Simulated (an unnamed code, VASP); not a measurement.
# FeS2 (Pyrite) in two plane-wave programs, part 2 of 2

Aim: how closely do two programs agree when they are given the same cell, functional and k mesh? The cell is taken from a series of runs on this material, whose earlier steps may have relaxed, scaled, displaced or heated it; both programs get it as it stands.

VASP 6.6.1 and the unnamed code.

So far: Set-up; the unnamed code: single point, PBE; VASP: single point, PBE.

## Step 3: VASP: single point, PBE (continued)

Level of this step: VASP Kohn-Sham DFT of a periodic cell, PBE, VASP PAW PBE potentials, recommended, no spin polarisation; plane waves and PAW (Fe, S) (VASP).

Numbers of over 12 decimals in the logs are rounded to 6 here.

From OUTCAR (step 3):

```text
 ion  position               nearest neighbor table
   1  0.999  0.501  0.504-  11 2.24   8 2.25  10 2.26   6 2.27  12 2.28   7 2.29
   2  0.500  0.502  0.001-  12 2.26   9 2.26  11 2.26   8 2.27   5 2.27   7 2.27
   3  0.497  0.000  0.504-   5 2.24   6 2.25  12 2.26   8 2.27  10 2.28   9 2.29
   4  0.001  0.002  0.003-   7 2.23   6 2.24   9 2.26   5 2.27  10 2.28  11 2.30
   5  0.386  0.116  0.884-   9 2.16   3 2.24   4 2.27   2 2.27
   6  0.115  0.886  0.384-  10 2.16   4 2.24   3 2.25   1 2.27
   7  0.885  0.382  0.115-  11 2.16   4 2.23   2 2.27   1 2.29
   8  0.615  0.613  0.614-  12 2.16   1 2.25   2 2.27   3 2.27
   9  0.615  0.886  0.114-   5 2.16   2 2.26   4 2.26   3 2.29
  10  0.885  0.116  0.614-   6 2.16   1 2.26   3 2.28   4 2.28
  11  0.115  0.611  0.885-   7 2.16   1 2.24   2 2.26   4 2.30
  12  0.386  0.383  0.384-   8 2.16   3 2.26   2 2.26   1 2.28

----------------------------------------------------------------------------------------

  volume of cell :     158.9206

  direct lattice vectors                    reciprocal lattice vectors
     5.416600000  0.000000000  0.000000000     0.184617657  0.000000000  0.000000000
     0.000000000  5.416600000  0.000000000     0.000000000  0.184617657  0.000000000
     0.000000000  0.000000000  5.416600000     0.000000000  0.000000000  0.184617657

[...]
9       0.6939      2.00000
     10       0.7020      2.00000
     11       0.7167      2.00000
     12       0.7274      2.00000
     13       2.5920      2.00000
     14       2.5998      2.00000
     15       2.6305      2.00000
     16       2.6426      2.00000
     17       3.9704      2.00000
     18       3.9772      2.00000
     19       3.9863      2.00000
     20       3.9963      2.00000
     21       4.5246      2.00000
     22       4.5333      2.00000
     23       4.5521      2.00000
     24       4.5649      2.00000
     25       5.5685      2.00000
     26       5.5836      2.00000
     27       5.5946      2.00000
     28       5.6145      2.00000
     29       6.9876      2.00000
     30       7.0094      2.00000
     31       7.0148      2.00000
     32       7.0344      2.00000
     33       7.4084      2.00000
     34       7.4351      2.00000
     35       7.4565      2.00000
     36       7.4833      2.00000
     37       7.6968      1.99997
     38       7.7131      1.99996
     39       7.7290      1.99995
     40       7.7501      1.99992
     41       9.6553      0.00000
     42       9.6660      0.00000
     43       9.6812      0.00000
     44       9.6946      0.00000
     45       9.7125      0.00000
     46       9.7210      0.00000
     47       9.7436      0.00000
     48       9.7483      0.00000
     49      11.0429      0.00000
     50      11.0721      0.00000
     51      11.0760      0.00000
     52      11.1029      0.00000

 k-point    22 :       0.5000    0.0000    0.5000
  band No.  band energies     occupation
      1      -7.4927      2.00000
      2      -7.4914      2.00000
      3      -7.4906      2.00000
      4      -7.4808      2.00000
      5      -4.2487      2.00000
      6      -4.2390      2.00000
      7      -4.2371      2.00000
      8      -4.2310      2.00000
      9       0.7041      2.00000
     10       0.7080      2.00000
     11       0.7090      2.00000
     12       0.7158      2.00000
     13       2.6039      2.00000
     14       2.6141      2.00000
     15       2.6244      2.00000
     16       2.6322      2.00000
     17       3.9681      2.00000
     18       3.9841      2.00000
     19       3.9862      2.00000
     20       3.9974      2.00000
     21       4.5160      2.00000
     22       4.5319      2.00000
     23       4.5419      2.00000
     24       4.5586      2.00000
     25       5.5627      2.00000
     26       5.5866      2.00000
     27       5.5958      2.00000
     28       5.6181      2.00000
     29       6.9918      2.00000
     30       7.0047      2.00000
     31       7.0254      2.00000
     32       7.0389      2.00000
     33       7.4142      2.00000
     34       7.4307      2.00000
     35       7.4611      2.00000
     36       7.4764      2.00000
     37       7.6812      1.99998
     38       7.7051      1.99997
     39       7.7439      1.99993
     40       7.7585      1.99990
     41       9.6339      0.00000
     42       9.6589      0.00000
     43       9.6982      0.00000
     44       9.7042      0.00000
     45       9.7113      0.00000
     46       9.7211      0.00000
     47       9.7361      0.00000
     48       9.7604      0.00000
     49      11.0333      0.00000
     50      11.0667      0.00000
     51      11.0813      0.00000
     52      11.1057      0.00000

 k-point    23 :       0.2500    0.2500    0.2500
  band No.  band energies     occupation
      1      -8.3579      2.00000
      2      -7.1755      2.00000
      3      -7.1522      2.00000
      4      -7.1456      2.00000
      5      -4.4738      2.00000
      6      -4.4570      2.00000
      7      -4.1146      2.00000
      8      -3.9261      2.00000
      9       0.6076      2.00000
     10       0.9529      2.00000
     11       0.9591      2.00000
     12       1.7492      2.00000
     13       2.1447      2.00000
     14       2.1506      2.00000
     15       2.3770      2.00000
     16       3.0264      2.00000
     17       3.0451      2.00000
     18       3.5942      2.00000
     19       3.6019      2.00000
     20       4.2103      2.00000
     21       4.4775      2.00000
     22       4.4832      2.00000
     23       4.6040      2.00000
     24       4.9655      2.00000
     25       4.9836      2.00000
     26       5.1169      2.00000
     27       5.7822      2.00000
     28       5.7973      2.00000
     29       7.0733      2.00000
     30       7.1046      2.00000
     31       7.1117      2.00000
     32       7.1528      2.00000
     33       7.1943      2.00000
     34       7.2025      2.00000
     35       7.4744      2.00000
     36       7.4808      2.00000
     37       7.5975      2.00000
     38       7.6345      1.99999
     39       7.6496      1.99999
     40       7.8219      1.99965
     41       9.1599      0.00000
     42       9.5301      0.00000
     43       9.5749      0.00000
     44       9.7896      0.00000
     45      10.0655      0.00000
     46      10.1455      0.00000
     47      10.1486      0.00000
     48      10.6510      0.00000
     49      10.6602      0.00000
     50      10.9355      0.00000
     51      11.2034      0.00000
     52      11.2126      0.00000

 k-point    24 :      -0.2500    0.2500    0.2500
  band No.  band energies     occupation
      1      -8.3579      2.00000
      2      -7.1707      2.00000
      3      -7.1543      2.00000
      4      -7.1483      2.00000
      5      -4.4724      2.00000
      6      -4.4580      2.00000
      7      -4.1164      2.00000
      8      -3.9244      2.00000
      9       0.6082      2.00000
     10       0.9495      2.00000
     11       0.9608      2.00000
     12       1.7479      2.00000
     13       2.1497      2.00000
     14       2.1502      2.00000
     15       2.3744      2.00000
     16       3.0301      2.00000
     17       3.0396      2.00000
     18       3.5836      2.00000
     19       3.6103      2.00000
     20       4.2118      2.00000
     21       4.4753      2.00000
     22       4.4832      2.00000
     23       4.6075      2.00000
     24       4.9511      2.00000
     25       5.0020      2.00000
     26       5.1164      2.00000
     27       5.7826      2.00000
     28       5.7990      2.00000
     29       7.0751      2.00000
     30       7.1059      2.00000
     31       7.1091      2.00000
     32       7.1532      2.00000
     33       7.1864      2.00000
     34       7.2071      2.00000
     35       7.4743      2.00000
     36       7.4842      2.00000
     37       7.6034      2.00000
     38       7.6342      1.99999
     39       7.6403      1.99999
     40       7.8206      1.99966
     41       9.1595      0.00000
     42       9.5334      0.00000
     43       9.5675      0.00000
     44       9.7868      0.00000
     45      10.0692      0.00000
     46      10.1441      0.00000
     47      10.1545      0.00000
     48      10.6412      0.00000
     49      10.6702      0.00000
     50      10.9295      0.00000
     51      11.2038      0.00000
     52      11.2159      0.00000

 [... further k-points ...]

------------------------ aborting loop because EDIFF is reached ----------------------------------------

  FORCE on cell =-STRESS in cart. coord.  units (eV):
  Direction    XX          YY          ZZ          XY          YZ          ZX
  --------------------------------------------------------------------------------------
  augment    12.21274    12.18030    12.15284     0.00360     0.01069    -0.01058
  -------------------------------------------------------------------------------------
  Total       -0.6333101     -0.6047148     -0.5676676     -0.0200449      0.0088994      0.0072165
  in kB       -6.3847913     -6.0965046     -5.7230090     -0.2020846      0.0897203      0.0727542
  external PRESSURE =      -6.0681016 kB  Pullay stress =       0.0000000 kB

 VOLUME and BASIS-vectors are now :
 -----------------------------------------------------------------------------
  energy-cutoff  :      520.00
  volume of cell :      158.92
      direct lattice vectors                 reciprocal lattice vectors
     5.416600000  0.000000000  0.000000000     0.184617657  0.000000000  0.000000000
     0.000000000  5.416600000  0.000000000     0.000000000  0.184617657  0.000000000
     0.000000000  0.000000000  5.416600000     0.000000000  0.000000000  0.184617657

 POSITION                                       TOTAL-FORCE (eV/Angst)
 -----------------------------------------------------------------------------------
      5.41335      2.71534      2.72888         0.054011     -0.157642     -0.401322
      2.70884      2.71913      0.00596         0.055508     -0.310402     -0.184081
      2.68988      0.00054      2.72780         0.312910      0.025125     -0.421873
      0.00542      0.01083      0.01625        -0.090515     -0.276872     -0.264008
      2.08918      0.62887      4.78936        -0.230126      0.109593     -0.008290
      0.62128      4.79694      2.08052         0.137669     -0.196182      0.041003
      4.79586      2.06806      0.62237        -0.162529      0.144683      0.269332
      3.33175      3.32146      3.32417         0.097616      0.317779      0.346050
      3.33283      4.80182      0.61803         0.111645     -0.237495      0.295028
      4.79586      0.62670      3.32742        -0.223195      0.105741      0.333332
      0.62237      3.31171      4.79152         0.186938      0.472261     -0.009198
      2.08918      2.07564      2.07997        -0.249932      0.003411      0.004028
 -----------------------------------------------------------------------------------
    total drift:                                0.000183      0.000139      0.000211

  FREE ENERGIE OF THE ION-ELECTRON SYSTEM (eV)
  ---------------------------------------------------
  free  energy   TOTEN  =       -72.0672317127 eV

  energy  without entropy=      -72.0669836651  energy(sigma->0) =      -72.06710769
```

This run has no spin polarisation, so a moment on Fe, if there is one, isn't seen.

## Step 4: Comparison

Known differences besides the potentials themselves: the data sets hold 112 valence electrons in the unnamed code (on its default PAW (the set named soft_2) files) and 80 in VASP; the cutoff is 420 eV in the unnamed code and 520 eV in VASP. Total energies have different zeros and are not compared.

Compared:

```csv
quantity,unnamed code,VASP,difference
gap on the k mesh (eV),0.617,0.641,-0.024
```

A gap on the mesh is an upper bound, since the band edges may lie between its points.

## Step 5: Results

| Item | Value |
| --- | --- |
| difference in gap on the k mesh (single point, PBE) | -0.024 eV |

In words: The difference in gap on the k mesh is -0.024 eV (single point, PBE), within the 0.08 eV picked in this series as the mark of a large difference. The data sets hold unlike numbers of valence electrons (112 in the unnamed code and 80 in VASP), so part of the differences may come from the potentials. Such differences can come from data sets, numerical settings and the points named under the comparisons, not from the functional's error against experiment.

Measured cost of the runs behind these results (PBE, FeS2, 12 atoms, k-mesh 4×4×4), on shared hosts:

| program | run | cutoff | dense mesh | hardware | wall time |
| --- | --- | --- | --- | --- | --- |
| VASP | SCF | 520 eV | – | 1 MPI rank of an x86-64 processor (model not recorded) | not given |
| unnamed code | SCF and optical response | 420 eV | 4×4×4 | 4 threads of Intel Xeon 6975P-C (Granite Rapids) | 5.4 min |

[Lines on the potential files, build, host, timing and source positions are cut from VASP's logs without a mark.]

[Logs are printed without paths, hosts, clocks, repeated set-up lines and the standing remarks that a program may print on its own settings, such as how far it seeks lower states.]

[Hosts, paths, dates, database ids (printed as entryN), source tags and the programs' standing remarks are cut or masked in the printed files.]

[VASP runs that did not converge can be left out without a line of their own.]
